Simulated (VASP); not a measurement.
# TiI3 (P6_3/mcm) in VASP: single point with LDA+U

Aim: the single point of TiI3 with LDA+U.

Everything below comes from runs of VASP 6.6.1. Logs are shortened: lines on timing, memory, paths and dates and some standing lists are left out, and cuts for length are marked.

### 1 The cell of the first run

The structure is hexagonal, space group P6_3/mcm (No. 193). The conventional cell has a = 7.142 Å, b = 7.142 Å, c = 6.510 Å, α = 90.00°, β = 90.00°, γ = 120.00°. Within 3.7 Å of Ti (site symmetry -3m) lie 6 I at 2.79 Å and 2 Ti at 3.26 Å. Within 3.7 Å of I (site symmetry m2m) lie 2 Ti at 2.79 Å.

### 2 Single point, LDA+U, collinear spin, antiferromagnetic start

The input, INCAR:

```
ALGO     = Normal         # electronic algorithm
EDIFF    = 1E-7           # SCF threshold, eV
ENCUT    = 520            # plane-wave cutoff, eV
ISIF     = 2              # what is computed and relaxed
ISMEAR   = -1             # smearing method
ISPIN    = 2              # spin polarisation
KPAR     = 4            
LASPH    = T              # aspherical terms in the spheres
LCHARG   = F              # write CHGCAR
LDAU     = T              # DFT+U
LDAUJ    = 0 0          
LDAUL    = 2 -1           # shell
LDAUPRINT= 1            
LDAUTYPE = 2            
LDAUU    = 2.4 0          # U, eV
LMAXMIX  = 4              # l up to which the mixer works
LORBIT   = 11             # projections on sites
LREAL    = Auto         
LWAVE    = F              # write WAVECAR
MAGMOM   = 1 -1 1 -1 0 0 0 0 0 0 0 0 0 0 0 0 # initial moments
NBANDS   = 84             # bands
NELM     = 150            # most SCF steps
PREC     = Accurate       # precision mode
SIGMA    = 0.02           # smearing width, eV
```

The input, KPOINTS:

```
k-points
0
Gamma
  6 6 3
```

The input, POSCAR:

```
TiI3
1.0
    7.1416000000      0.0000000000      0.0000000000
   -3.5708000000      6.1848070237      0.0000000000
    0.0000000000      0.0000000000     13.0204000000
Ti I
4 12
Direct
    0.0000000000      0.0000000000      0.0000000000
    0.0000000000      0.0000000000      0.5000000000
    0.0000000000      0.0000000000      0.2500000000
    0.0000000000      0.0000000000      0.7500000000
    0.3170500000      0.0000000000      0.1250000000
    0.3170500000      0.0000000000      0.6250000000
    0.3170500000      0.3170500000      0.3750000000
    0.3170500000      0.3170500000      0.8750000000
    0.0000000000      0.3170500000      0.1250000000
    0.0000000000      0.3170500000      0.6250000000
    0.6829500000      0.0000000000      0.3750000000
    0.6829500000      0.0000000000      0.8750000000
    0.6829500000      0.6829500000      0.1250000000
    0.6829500000      0.6829500000      0.6250000000
    0.0000000000      0.6829500000      0.3750000000
    0.0000000000      0.6829500000      0.8750000000
```

Potentials or basis: VASP PAW LDA potentials, release 64 (Ti_sv, I).

On the command line:

```
$ cat potpaw_LDA.64/Ti_sv/POTCAR potpaw_LDA.64/I/POTCAR > POTCAR
$ mpirun -np 4 vasp_std > vasp.out
```

OUTCAR:

```text
EDIFF = 1E-7
   ENCUT = 520
   ISIF = 2
   ISMEAR = -1
   ISPIN = 2
   LASPH = T
   LORBIT = 11
   LREAL = Auto
   NELM = 150
   PREC = Accurate

 ion  position               nearest neighbor table
   1  0.000  0.000  0.000-   5 2.79  12 2.79   9 2.79   8 2.79  13 2.79  16 2.79
   2  0.000  0.000  0.500-   6 2.79  11 2.79  10 2.79   7 2.79  14 2.79  15 2.79
   3  0.000  0.000  0.250-   5 2.79  11 2.79   9 2.79   7 2.79  13 2.79  15 2.79
   4  0.000  0.000  0.750-   6 2.79  12 2.79  10 2.79   8 2.79  14 2.79  16 2.79
   5  0.317  0.000  0.125-   1 2.79   3 2.79
   6  0.317  0.000  0.625-   2 2.79   4 2.79
   7  0.317  0.317  0.375-   2 2.79   3 2.79
   8  0.317  0.317  0.875-   1 2.79   4 2.79
   9  0.000  0.317  0.125-   1 2.79   3 2.79
  10  0.000  0.317  0.625-   2 2.79   4 2.79
  11  0.683  0.000  0.375-   2 2.79   3 2.79
  12  0.683  0.000  0.875-   1 2.79   4 2.79
  13  0.683  0.683  0.125-   1 2.79   3 2.79
  14  0.683  0.683  0.625-   2 2.79   4 2.79
  15  0.000  0.683  0.375-   2 2.79   3 2.79
  16  0.000  0.683  0.875-   1 2.79   4 2.79
[... 7 lines left out ...]
 A1 = (   7.1416000000,   0.0000000000,   0.0000000000)
 A2 = (  -3.5708000000,   6.1848070237,   0.0000000000)
 A3 = (   0.0000000000,   0.0000000000,  13.0204000000)

Analysis of symmetry for initial positions (statically):
=====================================================================
 Subroutine PRICEL returns following result:

  LATTYP: Found a hexagonal cell.
 ALAT       =     7.1416000000
 C/A-ratio  =     0.9115884396
[... 12 lines left out ...]
 Subroutine GETGRP returns: Found 24 space group operations
 (whereof 12 operations were pure point group operations)
 out of a pool of 24 trial point group operations.

The static configuration has the point symmetry D_3d.
 The point group associated with its full space group is D_6h.

Analysis of symmetry for dynamics (positions and initial velocities):
=====================================================================
 Subroutine PRICEL returns following result:

  LATTYP: Found a hexagonal cell.
 ALAT       =     7.1416000000
 C/A-ratio  =     0.9115884396
[... 12 lines left out ...]
 Subroutine GETGRP returns: Found 24 space group operations
 (whereof 12 operations were pure point group operations)
 out of a pool of 24 trial point group operations.

The dynamic configuration has the point symmetry D_3d.
 The point group associated with its full space group is D_6h.

Analysis of structural, dynamic, and magnetic symmetry:
=====================================================================
 Subroutine PRICEL returns following result:

  LATTYP: Found a hexagonal cell.
 ALAT       =     7.1416000000
 C/A-ratio  =     0.9115884396
[... 12 lines left out ...]
 Subroutine GETGRP returns: Found 12 space group operations
 (whereof  6 operations were pure point group operations)
 out of a pool of 24 trial point group operations.

The overall configuration has the point symmetry C_3v.
 The point group associated with its full space group is D_3h.

 Subroutine INISYM returns: Found 12 space group operations
 (whereof  6 operations are pure point group operations),
 and found     2 'primitive' translations

----------------------------------------------------------------------------------------

                                     Primitive cell

  volume of cell :     287.5517

  direct lattice vectors                    reciprocal lattice vectors
     7.141600000  0.000000000  0.000000000     0.140024644  0.080843266  0.000000000
    -3.570800000  6.184807024  0.000000000     0.000000000  0.161686532  0.000000000
     0.000000000  0.000000000  6.510200000     0.000000000  0.000000000  0.153605112

  length of vectors
     7.141600000  7.141600000  6.510200000     0.161686532  0.161686532  0.153605112

  position of ions in fractional coordinates (direct lattice)
     0.000000000  0.000000000  0.000000000
     0.000000000  0.000000000  0.500000000
     0.317050000  0.000000000  0.250000000
[... 101 lines left out ...]
   LORBIT       =     11    0 simple, 1 ext, 2 COOP (PROOUT), +10 PAW based schemes
 LDA+U is selected, type is set to LDAUTYPE =  2
   angular momentum for each species LDAUL =     2   -1
   U (eV)           for each species LDAUU =   2.4  0.0
   J (eV)           for each species LDAUJ =   0.0  0.0
   GGA     = CA    functional components
   LHFCALC =     F    Hartree Fock is set to
   AEXX    =    0.0000 exact exchange contribution
   IVDW    =     0    specifies the selected vdW correction
   LEPSILON=     F    determine dielectric tensor
   LRPA    =     F    only Hartree local field effects (RPA)
 spin polarized calculation
  energy-cutoff  :      520.00
  volume of cell :      575.10
 maximum number of plane-waves:     15509
 NGX is ok and might be reduce to    54
   NGX = 27   NGY = 27   NGZ = 49

 number of electron     132.0000002 magnetization      -0.0000000

atom =   1  type =  1  l = 2

 onsite density matrix

spin component  1
[... 116 lines left out ...]
  o =  0.0632  v =  0.0000  0.0000 -0.0000  0.6702  0.7422  0.0000  0.0000  0.0000  0.0000  0.0000      0.0000  0.0000  0.0000  0.0000  0.0000  0.0000  0.0000  0.0000  0.0000  0.0000
  o =  0.0632  v = -0.7422  0.6702  0.0000 -0.0000  0.0000  0.0000  0.0000  0.0000  0.0000  0.0000      0.0000  0.0000  0.0000  0.0000  0.0000  0.0000  0.0000  0.0000  0.0000  0.0000
  o =  0.0634  v =  0.0000  0.0000  0.0000  0.0000  0.0000  0.0000  0.0000 -0.0000  0.6706  0.7419      0.0000  0.0000  0.0000  0.0000  0.0000  0.0000  0.0000  0.0000  0.0000  0.0000
  o =  0.0634  v =  0.0000  0.0000  0.0000  0.0000  0.0000 -0.7419  0.6706  0.0000 -0.0000  0.0000      0.0000  0.0000  0.0000  0.0000  0.0000  0.0000  0.0000  0.0000  0.0000  0.0000
  o =  0.1975  v =  0.0000  0.0000  0.0000  0.7422 -0.6702  0.0000  0.0000  0.0000  0.0000  0.0000      0.0000  0.0000  0.0000  0.0000  0.0000  0.0000  0.0000  0.0000  0.0000  0.0000
  o =  0.1975  v = -0.6702 -0.7422 -0.0000  0.0000 -0.0000  0.0000  0.0000  0.0000  0.0000  0.0000      0.0000  0.0000  0.0000  0.0000  0.0000  0.0000  0.0000  0.0000  0.0000  0.0000
  o =  0.1976  v =  0.0000  0.0000  0.0000  0.0000  0.0000  0.0000  0.0000  0.0000  0.7419 -0.6706      0.0000  0.0000  0.0000  0.0000  0.0000  0.0000  0.0000  0.0000  0.0000  0.0000
  o =  0.1976  v =  0.0000  0.0000  0.0000  0.0000  0.0000 -0.6706 -0.7419 -0.0000  0.0000 -0.0000      0.0000  0.0000  0.0000  0.0000  0.0000  0.0000  0.0000  0.0000  0.0000  0.0000
  o =  0.3751  v =  0.0000 -0.0000  1.0000 -0.0000  0.0000  0.0000  0.0000  0.0000  0.0000  0.0000      0.0000  0.0000  0.0000  0.0000  0.0000  0.0000  0.0000  0.0000  0.0000  0.0000
  o =  0.3773  v =  0.0000  0.0000  0.0000  0.0000  0.0000  0.0000 -0.0000  1.0000 -0.0000  0.0000      0.0000  0.0000  0.0000  0.0000  0.0000  0.0000  0.0000  0.0000  0.0000  0.0000

 number of electron     132.0000002 magnetization       0.0000000

 Free energy of the ion-electron system (eV)
  ---------------------------------------------------
  ext. energy  EPLUGINS =         0.00000000
  ---------------------------------------------------
  free energy    TOTEN  =       -64.03406359 eV

  energy without entropy =      -64.02257313  energy(sigma->0) =      -64.02831836

 E-fermi :   4.5582     XC(G=0):  -8.7924

 val. band max:        4.5518008318   @ k =   0.3333   0.0000   0.0000
 cond. band min:       4.5712731365   @ k =   0.5000   0.0000   0.0000
 fundamental gap:      0.0194723047
 Fermi energy:         4.5581899205

 spin component 1

 k-point     1 :       0.0000    0.0000    0.0000
  band No.  band energies     occupation
      1     -53.7565      1.00000
      2     -53.7513      1.00000
      3     -53.7507      1.00000
      4     -53.7455      1.00000
      5     -30.5490      1.00000
      6     -30.5490      1.00000
[... 1123 lines left out ...]
     77       5.6794      0.00000
     78       5.6794      0.00000
 Fermi energy:         4.5581899205

 spin component 2

 k-point     1 :       0.0000    0.0000    0.0000
  band No.  band energies     occupation
      1     -53.7565      1.00000
      2     -53.7513      1.00000
      3     -53.7507      1.00000
      4     -53.7455      1.00000
      5     -30.5490      1.00000
      6     -30.5490      1.00000
[... 1123 lines left out ...]
     77       5.6794      0.00000
     78       5.6794      0.00000
 [bands above 78 left out]

------------------------ aborting loop because EDIFF is reached ----------------------------------------

  FORCE on cell =-STRESS in cart. coord.  units (eV):
  Direction    XX          YY          ZZ          XY          YZ          ZX
  --------------------------------------------------------------------------------------
  -------------------------------------------------------------------------------------
  Total       -4.9725702     -4.9725702    -11.5422713      0.0000000      0.0000000      0.0000000
  in kB      -13.8530533    -13.8530533    -32.1555440      0.0000000      0.0000000      0.0000000
  external PRESSURE =     -19.9538835 kB  Pullay stress =       0.0000000 kB

 VOLUME and BASIS-vectors are now :
 -----------------------------------------------------------------------------
  energy-cutoff  :      520.00
  volume of cell :      575.10
      direct lattice vectors                 reciprocal lattice vectors
     7.141600000  0.000000000  0.000000000     0.140024644  0.080843266  0.000000000
    -3.570800000  6.184807024  0.000000000     0.000000000  0.161686532  0.000000000
     0.000000000  0.000000000 13.020400000     0.000000000  0.000000000  0.076802556

 POSITION                                       TOTAL-FORCE (eV/Angst)
 -----------------------------------------------------------------------------------
      0.00000      0.00000      0.00000         0.000000      0.000000     -0.000068
      0.00000      0.00000      6.51020         0.000000      0.000000     -0.000068
      0.00000      0.00000      3.25510         0.000000      0.000000      0.000068
      0.00000      0.00000      9.76530         0.000000      0.000000      0.000068
      2.26424      0.00000      1.62755        -0.159088      0.000000      0.000000
      2.26424      0.00000      8.13775        -0.159088      0.000000      0.000000
[... 8 lines left out ...]
     -2.43868      4.22391      4.88265        -0.079514      0.137721      0.000000
     -2.43868      4.22391     11.39285        -0.079514      0.137721      0.000000
 -----------------------------------------------------------------------------------
    total drift:                               -0.000000     -0.000000      0.000000

  FREE ENERGIE OF THE ION-ELECTRON SYSTEM (eV)
  ---------------------------------------------------
  free  energy   TOTEN  =       -64.0340635937 eV

  energy  without entropy=      -64.0225731318  energy(sigma->0) =      -64.02831836

 total charge

# of ion       s       p       d       tot
------------------------------------------
    1        2.161   6.114   1.777  10.052
    2        2.161   6.114   1.777  10.052
    3        2.161   6.114   1.777  10.052
    4        2.161   6.114   1.777  10.052
    5        1.517   2.779   0.022   4.318
    6        1.517   2.779   0.022   4.318
[... 8 lines left out ...]
   15        1.517   2.779   0.022   4.318
   16        1.517   2.779   0.022   4.318
--------------------------------------------------
tot         26.844  57.801   7.373  92.018

 magnetization (x)

# of ion       s       p       d       tot
------------------------------------------
    1        0.000   0.000   0.003   0.003
    2       -0.000  -0.000  -0.003  -0.003
    3        0.000   0.000   0.003   0.003
    4       -0.000  -0.000  -0.003  -0.003
    5       -0.000  -0.000   0.000  -0.000
    6        0.000   0.000  -0.000   0.000
[... 8 lines left out ...]
   15        0.000   0.000   0.000   0.000
   16        0.000   0.000   0.000   0.000
--------------------------------------------------
tot          0.000   0.000   0.000   0.000
```

It took 27 min on 4 MPI ranks of Intel Xeon 6975P-C (Granite Rapids), shared host; peak memory 1.1 GiB.

Results:

| Property | Result |
| --- | --- |
| Free energy | -64.0341 eV |
| Pressure | -2.0 GPa |
| Largest force | 0.159 eV/Å |
| Band gap on the k mesh | zero (filled and empty bands overlap) |
| Net moment | 0.00 μB per cell |
| Valence electrons inside the program's atomic spheres | Ti 10.05; I 4.32 |

Forces on the atoms (eV/Å):
```
Ti   0.000  0.000  0.000
Ti   0.000  0.000  0.000
Ti   0.000  0.000  0.000
Ti   0.000  0.000  0.000
I   -0.159  0.000  0.000
I   -0.159  0.000  0.000
I   -0.080 -0.138  0.000
I   -0.080 -0.138  0.000
I    0.080 -0.138  0.000
I    0.080 -0.138  0.000
I    0.159  0.000  0.000
I    0.159  0.000  0.000
I    0.080  0.138  0.000
I    0.080  0.138  0.000
I   -0.080  0.138  0.000
I   -0.080  0.138  0.000
```

Eigenvalues of the final occupation matrices:
```csv
site,spin,trace,eigenvalues
site 1 d,1,0.90,0.06 0.06 0.20 0.20 0.38
site 1 d,2,0.90,0.06 0.06 0.20 0.20 0.38
site 2 d,1,0.90,0.06 0.06 0.20 0.20 0.38
site 2 d,2,0.90,0.06 0.06 0.20 0.20 0.38
site 3 d,1,0.90,0.06 0.06 0.20 0.20 0.38
site 3 d,2,0.90,0.06 0.06 0.20 0.20 0.38
site 4 d,1,0.90,0.06 0.06 0.20 0.20 0.38
site 4 d,2,0.90,0.06 0.06 0.20 0.20 0.38
```

Caveat: spin-orbit coupling is left out, which moves the levels of the heavy elements. The state reached can hang on the start; a lower one may exist.
